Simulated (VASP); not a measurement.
# LuB2Ru3 (P6/mmm) in VASP: single point with PBE0

Aim: the single point of LuB2Ru3 with PBE0.

Program: VASP 6.6.1. These are calculated values, not measurements. Logs are shortened: lines on timing, memory, paths and dates and some standing lists are left out, and cuts for length are marked.

### 1 The structure

Symmetry: P6/mmm, No. 191, hexagonal system. The conventional cell has a = 5.448 Å, b = 5.448 Å, c = 3.021 Å, α = 90.00°, β = 90.00°, γ = 120.00°. Around Ru (site symmetry mmm) lie 4 B at 2.18 Å. Around Lu (site symmetry 6/mmm) lie 2 Lu at 3.02 Å and 12 Ru at 3.11 Å and 6 B at 3.14 to 3.15 Å. B (site symmetry -6m2) has 6 Ru at 2.18 Å as nearest neighbours.

### 2 Single point, PBE0

POSCAR reads:

```
LuB2Ru3
1.0
    2.7239070000      4.7179440000      0.0000000000
   -2.7239070000      4.7179440000      0.0000000000
    0.0000000000      0.0000000000      3.0208880000
Ru Lu B
3 1 2
Direct
    0.5000000000      0.5000000000      0.5000000000
    0.5000000000      0.0000000000      0.5000000000
    0.0000000000      0.5000000000      0.5000000000
    0.0000000000      0.0000000000      0.0000000000
    0.3333000000      0.3334000000      0.0000000000
    0.6666000000      0.6667000000      0.0000000000
```

INCAR.step1 reads:

```
SYSTEM = LuB2Ru3
PREC = Accurate
ENCUT = 520
EDIFF = 1E-5
ISMEAR = -1
SIGMA = 0.1
LREAL = .False.
LASPH = .True.
NELM = 80
ALGO = Normal
ISIF = 2
LWAVE = .True.
NBANDS = 46
GGA = PE
```

INCAR.step2 reads:

```
SYSTEM = LuB2Ru3
PREC = Accurate
ENCUT = 520
EDIFF = 1E-6
ISMEAR = -1
SIGMA = 0.1
LREAL = .False.
LASPH = .True.
NELM = 80
ALGO = Normal
ISIF = 2
LWAVE = .False.
LCHARG = .True.
GGA = PE
LHFCALC = .True.
AEXX = 0.25
PRECFOCK = Fast
HFRCUT = -1
LELF = .True.
LVHAR = .True.
NBANDS = 46
ISTART = 1
```

KPOINTS reads:

```
Automatic mesh
0
Gamma
  2 2 4
  0 0 0
```

Potentials or basis: VASP PAW PBE potentials, release 64 (Ru_pv, Lu, B).

Command:

```bash
$ cat potpaw_PBE.64/Ru_pv/POTCAR potpaw_PBE.64/Lu/POTCAR potpaw_PBE.64/B/POTCAR > POTCAR
$ cp INCAR.step1 INCAR
$ mpirun -np 1 vasp_std > vasp.out
$ cp INCAR.step2 INCAR
$ mpirun -np 1 vasp_std > vasp.out
```

OUTCAR:

```text
SYSTEM = LuB2Ru3
   PREC = Accurate
   ENCUT = 520
   EDIFF = 1E-6
   ISMEAR = -1
   LREAL = .False.
   LASPH = .True.
   NELM = 80
   ISIF = 2
   GGA = PE
   LHFCALC = .True.
   AEXX = 0.25
   PRECFOCK = Fast
   ISTART = 1

 ion  position               nearest neighbor table
   1  0.500  0.500  0.500-   5 2.18   6 2.18   5 2.18   6 2.18   2 2.72   3 2.72   2 2.72   3 2.72
                             4 3.11   4 3.11   4 3.11   4 3.11
   2  0.500  0.000  0.500-   6 2.18   6 2.18   5 2.18   5 2.18   1 2.72   1 2.72   3 2.72   3 2.72
                             4 3.11   4 3.11   4 3.11   4 3.11
   3  0.000  0.500  0.500-   5 2.18   5 2.18   6 2.18   6 2.18   1 2.72   1 2.72   2 2.72   2 2.72
                             4 3.11   4 3.11   4 3.11   4 3.11
   4  0.000  0.000  0.000-   2 3.11   3 3.11   2 3.11   3 3.11   3 3.11   3 3.11   2 3.11   2 3.11
                             1 3.11   1 3.11   1 3.11   1 3.11
   5  0.333  0.333  0.000-   1 2.18   1 2.18   3 2.18   3 2.18   2 2.18   2 2.18
   6  0.667  0.667  0.000-   1 2.18   1 2.18   2 2.18   2 2.18   3 2.18   3 2.18

  LATTYP: Found a hexagonal cell.
 ALAT       =     5.4478128576
 C/A-ratio  =     0.5545139084

  Lattice vectors:

 A1 = (   2.7239070000,  -4.7179440000,   0.0000000000)
 A2 = (   2.7239070000,   4.7179440000,   0.0000000000)
 A3 = (   0.0000000000,   0.0000000000,   3.0208880000)

Analysis of symmetry for initial positions (statically):
=====================================================================
 Subroutine PRICEL returns:
 Original cell was already a primitive cell.

 Routine SETGRP: Setting up the symmetry group for a
 hexagonal supercell.

 Subroutine GETGRP returns: Found  4 space group operations
 (whereof  4 operations were pure point group operations)
 out of a pool of 24 trial point group operations.

The static configuration has the point symmetry C_2v.

Analysis of symmetry for dynamics (positions and initial velocities):
=====================================================================
 Subroutine PRICEL returns:
 Original cell was already a primitive cell.

 Routine SETGRP: Setting up the symmetry group for a
 hexagonal supercell.

 Subroutine GETGRP returns: Found  4 space group operations
 (whereof  4 operations were pure point group operations)
 out of a pool of 24 trial point group operations.

The dynamic configuration has the point symmetry C_2v.

 Subroutine INISYM returns: Found  4 space group operations
 (whereof  4 operations are pure point group operations),
 and found     1 'primitive' translations

----------------------------------------------------------------------------------------

                                     Primitive cell

  volume of cell :      77.6443

  direct lattice vectors                    reciprocal lattice vectors
     2.723907000  4.717944000  0.000000000     0.183559865  0.105978367  0.000000000
    -2.723907000  4.717944000  0.000000000    -0.183559865  0.105978367  0.000000000
     0.000000000  0.000000000  3.020888000     0.000000000  0.000000000  0.331028492

  length of vectors
     5.447812858  5.447812858  3.020888000     0.211956689  0.211956689  0.331028492

  position of ions in fractional coordinates (direct lattice)
     0.500000000  0.500000000  0.500000000
     0.500000000  0.000000000  0.500000000
     0.000000000  0.500000000  0.500000000
     0.000000000  0.000000000  0.000000000
     0.333300000  0.333400000  0.000000000
     0.666600000  0.666700000  0.000000000

  ion indices of the primitive-cell ions
   primitive index   ion index
                 1           1
                 2           2
                 3           3
                 4           4
                 5           5
                 6           6

----------------------------------------------------------------------------------------

 KPOINTS: Automatic mesh

Automatic generation of k-mesh.
 Grid dimensions read from file:
 generate k-points for:    2    2    4

 Generating k-lattice:

  Cartesian coordinates                     Fractional coordinates (reciprocal lattice)
     0.091779932  0.052989183  0.000000000     0.500000000  0.000000000  0.000000000
    -0.091779932  0.052989183  0.000000000     0.000000000  0.500000000  0.000000000
     0.000000000  0.000000000  0.082757123     0.000000000  0.000000000  0.250000000

  Length of vectors
     0.105978345  0.105978345  0.082757123

  Shift w.r.t. Gamma in fractional coordinates (k-lattice)
     0.000000000  0.000000000  0.000000000

 Subroutine IBZKPT returns following result:
 ===========================================

 Found      9 irreducible k-points:

 Following reciprocal coordinates:
            Coordinates               Weight
  0.000000  0.000000  0.000000      1.000000
  0.500000  0.000000  0.000000      2.000000
  0.500000  0.500000  0.000000      1.000000
  0.000000  0.000000  0.250000      2.000000
  0.500000  0.000000  0.250000      4.000000
  0.500000  0.500000  0.250000      2.000000
  0.000000  0.000000  0.500000      1.000000
  0.500000  0.000000  0.500000      2.000000
  0.500000  0.500000  0.500000      1.000000
   k-points           NKPTS =      9   k-points in BZ     NKDIM =     16   number of bands    NBANDS=     46
   number of dos      NEDOS =    301   number of ions     NIONS =      6
   total plane-waves  NPLWV =  42336
   dimension x,y,z NGX =    42 NGY =   42 NGZ =   24
   dimension x,y,z NGXF=    84 NGYF=   84 NGZF=   48
   ions per type =               3   1   2
   NGX,Y,Z   is equivalent  to a cutoff of  12.82, 12.82, 13.21 a.u.
   NGXF,Y,Z  is equivalent  to a cutoff of  25.63, 25.63, 26.42 a.u.
 SYSTEM =  LuB2Ru3
   PREC   = accura    normal or accurate (medium, high low for compatibility)
   ISTART =      1    job   : 0-new  1-cont  2-samecut
   ICHARG =      0    charge: 1-file 2-atom 10-const
   ISPIN  =      1    spin polarized calculation?
   LNONCOLLINEAR =      F non collinear calculations
   LSORBIT =      F    spin-orbit coupling
   LASPH  =      T    aspherical Exc in radial PAW
   ENCUT  =  520.0 eV  38.22 Ry    6.18 a.u.  10.13 10.13  5.62*2*pi/ulx,y,z
   NELM   =     80;   NELMIN=  2; NELMDL=  0     # of ELM steps
   EDIFF  = 0.1E-05   stopping-criterion for ELM
   LREAL  =      F    real-space projection
   EDIFFG = 0.1E-04   stopping-criterion for IOM
   NSW    =      0    number of steps for IOM
   IBRION =     -1    ionic relax: 0-MD 1-quasi-New 2-CG
   NFREE  =      0    steps in history (QN), initial steepest desc. (CG)
   ISIF   =      2    stress and relaxation
   ISYM   =      3    0-nonsym 1-usesym 2-fastsym
   POTIM  = 0.5000    time-step for ionic-motion
   TEBEG  =    0.0;   TEEND  =   0.0 temperature during run
   PSTRESS=    0.0 pullay stress
   NELECT =      73.0000    total number of electrons
   NUPDOWN=      -1.0000    fix difference up-down
   EMIN   =  10.00;   EMAX   =-10.00  energy-range for DOS
   EFERMI =   0.00;   METHOD = LEGACY
   ISMEAR =    -1;   SIGMA  =   0.10  broadening in eV -4-tet -1-fermi 0-gaus
   EFERMI_NEDOS =   21; number of points for ismear=-14 and -15
   IALGO  =     38    algorithm
   IMIX   =      1    mixing-type and parameters
     AMIX     =   0.40;   BMIX     =  1.00
     AMIX_MAG =   1.60;   BMIX_MAG =  1.00
  volume/ion in A,a.u.               =      12.94        87.33
  Fermi-wavevector in a.u.,A,eV,Ry     =   1.603784  3.030712 34.995862  2.572123
  Thomas-Fermi vector in A             =   2.700392
   LORBIT       =      0    0 simple, 1 ext, 2 COOP (PROOUT), +10 PAW based schemes
   GGA     = PE    functional components
   LHFCALC =     T    Hartree Fock is set to
   PRECFOCK=fast      Normal, Fast or Accurate (Low or Medium for compatibility)
   ENCUT4O =  -1.0   cutoff for four orbital integrals eV
   NKREDX  =     1    reduce k-point grid by
   NKREDY  =     1    reduce k-point grid by
   NKREDZ  =     1    reduce k-point grid by
   AEXX    =    0.2500 exact exchange contribution
   HFSCREEN=    0.0000 screening length (either q_TF or 0.3 A-1)
   HFSCREENC=   0.0000 screening length for correlation (either q_TF or 0.3 A-1)
   ENCUTFOCK=  -1.0 apply spherical cutoff to Coloumb kernel
   IVDW    =     0    specifies the selected vdW correction
   LEPSILON=     F    determine dielectric tensor
   LRPA    =     F    only Hartree local field effects (RPA)
 non-spin polarized calculation
  energy-cutoff  :      520.00
  volume of cell :       77.64
 maximum number of plane-waves:      2105
 NGX is ok and might be reduce to    42
  NGX = 28; NGY = 28; NGZ = 14

 number of electron      72.9999989 magnetization

 Free energy of the ion-electron system (eV)
  ---------------------------------------------------
  ext. energy  EPLUGINS =         0.00000000
  ---------------------------------------------------
  free energy    TOTEN  =       -60.25130805 eV

  energy without entropy =      -60.24679907  energy(sigma->0) =      -60.24905356

 E-fermi :   8.3410     XC(G=0): -10.2352

 val. band max:        7.8630893237   @ k =   0.5000   0.0000   0.5000
 cond. band min:       8.8624489809   @ k =   0.0000   0.0000   0.0000
 fundamental gap:      0.9993596572
 Fermi energy:         8.3410069743

 k-point     1 :       0.0000    0.0000    0.0000
  band No.  band energies     occupation
      1     -51.1952      2.00000
      2     -37.8288      2.00000
      3     -37.3397      2.00000
      4     -37.3059      2.00000
      5     -37.3059      2.00000
      6     -37.2433      2.00000
[... 38 lines left out ...]
     45      15.3761      0.00000
     46      16.2769      0.00000

 k-point     2 :       0.5000    0.0000    0.0000
  band No.  band energies     occupation
      1     -51.1923      2.00000
      2     -37.6427      2.00000
      3     -37.3929      2.00000
      4     -37.3188      2.00000
      5     -37.2942      2.00000
      6     -37.2584      2.00000
[... 38 lines left out ...]
     45      14.4130      0.00000
     46      16.0428      0.00000

 k-point     3 :       0.5000    0.5000    0.0000
  band No.  band energies     occupation
      1     -51.1923      2.00000
      2     -37.6424      2.00000
      3     -37.3933      2.00000
      4     -37.3185      2.00000
      5     -37.2947      2.00000
      6     -37.2581      2.00000
[... 38 lines left out ...]
     45      14.4137      0.00000
     46      16.0207      0.00000

 k-point     4 :       0.0000    0.0000    0.2500
  band No.  band energies     occupation
      1     -51.1611      2.00000
      2     -37.8198      2.00000
      3     -37.4871      2.00000
      4     -37.3812      2.00000
      5     -37.3808      2.00000
      6     -37.3026      2.00000
[... 38 lines left out ...]
     45      14.9676      0.00000
     46      15.5895      0.00000

 k-point     5 :       0.5000    0.0000    0.2500
  band No.  band energies     occupation
      1     -51.1608      2.00000
      2     -37.6282      2.00000
      3     -37.4534      2.00000
      4     -37.4197      2.00000
      5     -37.3853      2.00000
      6     -37.3831      2.00000
[... 38 lines left out ...]
     45      14.5517      0.00000
     46      15.6492      0.00000

 k-point     6 :       0.5000    0.5000    0.2500
  band No.  band energies     occupation
      1     -51.1608      2.00000
      2     -37.6280      2.00000
      3     -37.4532      2.00000
      4     -37.4202      2.00000
      5     -37.3851      2.00000
      6     -37.3835      2.00000
[... 38 lines left out ...]
     45      14.5515      0.00000
     46      15.6490      0.00000

 k-point     7 :       0.0000    0.0000    0.5000
  band No.  band energies     occupation
      1     -51.1274      2.00000
      2     -37.8103      2.00000
      3     -37.6104      2.00000
      4     -37.5076      2.00000
      5     -37.5072      2.00000
      6     -37.2860      2.00000
[... 38 lines left out ...]
     45      15.3987      0.00000
     46      17.1182      0.00000

 k-point     8 :       0.5000    0.0000    0.5000
  band No.  band energies     occupation
      1     -51.1300      2.00000
      2     -37.6076      2.00000
      3     -37.5618      2.00000
      4     -37.5234      2.00000
      5     -37.4942      2.00000
      6     -37.3632      2.00000
[... 38 lines left out ...]
     45      15.2115      0.00000
     46      15.4706      0.00000

 k-point     9 :       0.5000    0.5000    0.5000
  band No.  band energies     occupation
      1     -51.1300      2.00000
      2     -37.6073      2.00000
      3     -37.5616      2.00000
      4     -37.5240      2.00000
      5     -37.4939      2.00000
      6     -37.3637      2.00000
[... 38 lines left out ...]
     45      15.2114      0.00000
     46      15.4708      0.00000

------------------------ aborting loop because EDIFF is reached ----------------------------------------

  FORCE on cell =-STRESS in cart. coord.  units (eV):
  Direction    XX          YY          ZZ          XY          YZ          ZX
  --------------------------------------------------------------------------------------
  -------------------------------------------------------------------------------------
  Total       -0.8200199     -0.8149011     -6.7524211      0.0000000      0.0000000      0.0000000
  in kB      -16.9209715    -16.8153470   -139.3350637      0.0000000      0.0000000      0.0000000
  external PRESSURE =     -57.6904607 kB  Pullay stress =       0.0000000 kB

 VOLUME and BASIS-vectors are now :
 -----------------------------------------------------------------------------
  energy-cutoff  :      520.00
  volume of cell :       77.64
      direct lattice vectors                 reciprocal lattice vectors
     2.723907000  4.717944000  0.000000000     0.183559865  0.105978367  0.000000000
    -2.723907000  4.717944000  0.000000000    -0.183559865  0.105978367  0.000000000
     0.000000000  0.000000000  3.020888000     0.000000000  0.000000000  0.331028492

 POSITION                                       TOTAL-FORCE (eV/Angst)
 -----------------------------------------------------------------------------------
      0.00000      4.71794      1.51044         0.001070      0.000000      0.000000
      1.36195      2.35897      1.51044        -0.002096      0.001827      0.000000
     -1.36195      2.35897      1.51044        -0.002096     -0.001827      0.000000
      0.00000      0.00000      0.00000         0.000309      0.000000      0.000000
     -0.00027      3.14545      0.00000         0.001406     -0.002290      0.000000
     -0.00027      6.29043      0.00000         0.001406      0.002290      0.000000
 -----------------------------------------------------------------------------------
    total drift:                                0.000002     -0.000000     -0.000003

  FREE ENERGIE OF THE ION-ELECTRON SYSTEM (eV)
  ---------------------------------------------------
  free  energy   TOTEN  =       -60.2513080507 eV

  energy  without entropy=      -60.2467990747  energy(sigma->0) =      -60.24905356
```

It took 42 min on 1 thread of Intel Xeon Platinum 8259CL at 2.50GHz (Skylake/Cascade Lake), shared host; peak memory 0.24 GiB.

What came out:

| Item | Value |
| --- | --- |
| Free energy | -60.2513 eV |
| Pressure | -5.8 GPa |
| Band gap on the k mesh | none (metal or under the smearing width) |

Forces in eV/Å, atoms in the order of the input:
```
Ru   0.001  0.000  0.000
Ru  -0.002  0.002  0.000
Ru  -0.002 -0.002  0.000
Lu   0.000  0.000  0.000
B    0.001 -0.002  0.000
B    0.001  0.002  0.000
```

Levels at points of the mesh, in eV from the Fermi level:
| k point | band 34 | band 35 | band 36 | band 37 | band 38 | band 39 |
| --- | --- | --- | --- | --- | --- | --- |
| (0.00, 0.00, 0.00) | -1.19 | -1.19 | 0.52 | 0.52 | 0.60 | 2.09 |
| (0.50, 0.00, 0.00) | -1.66 | -1.53 | -1.27 | -1.07 | 0.59 | 1.52 |
| (0.50, 0.50, 0.00) | -1.66 | -1.53 | -1.27 | -1.07 | 0.59 | 1.52 |
| (0.00, 0.00, 0.50) | -1.64 | -0.80 | -0.80 | 0.57 | 0.57 | 2.41 |
| (0.50, 0.00, 0.50) | -2.22 | -0.77 | -0.48 | 1.39 | 2.25 | 2.48 |
| (0.50, 0.50, 0.50) | -2.22 | -0.77 | -0.48 | 1.40 | 2.25 | 2.48 |

Caveat: the k mesh is coarse (spacing up to 0.67 Å⁻¹), so the values aren't converged, least of all with exact exchange; the PAW data sets were made with another functional, which shifts forces and pressure a little. Spin-orbit coupling is left out, which matters for the levels of Lu.
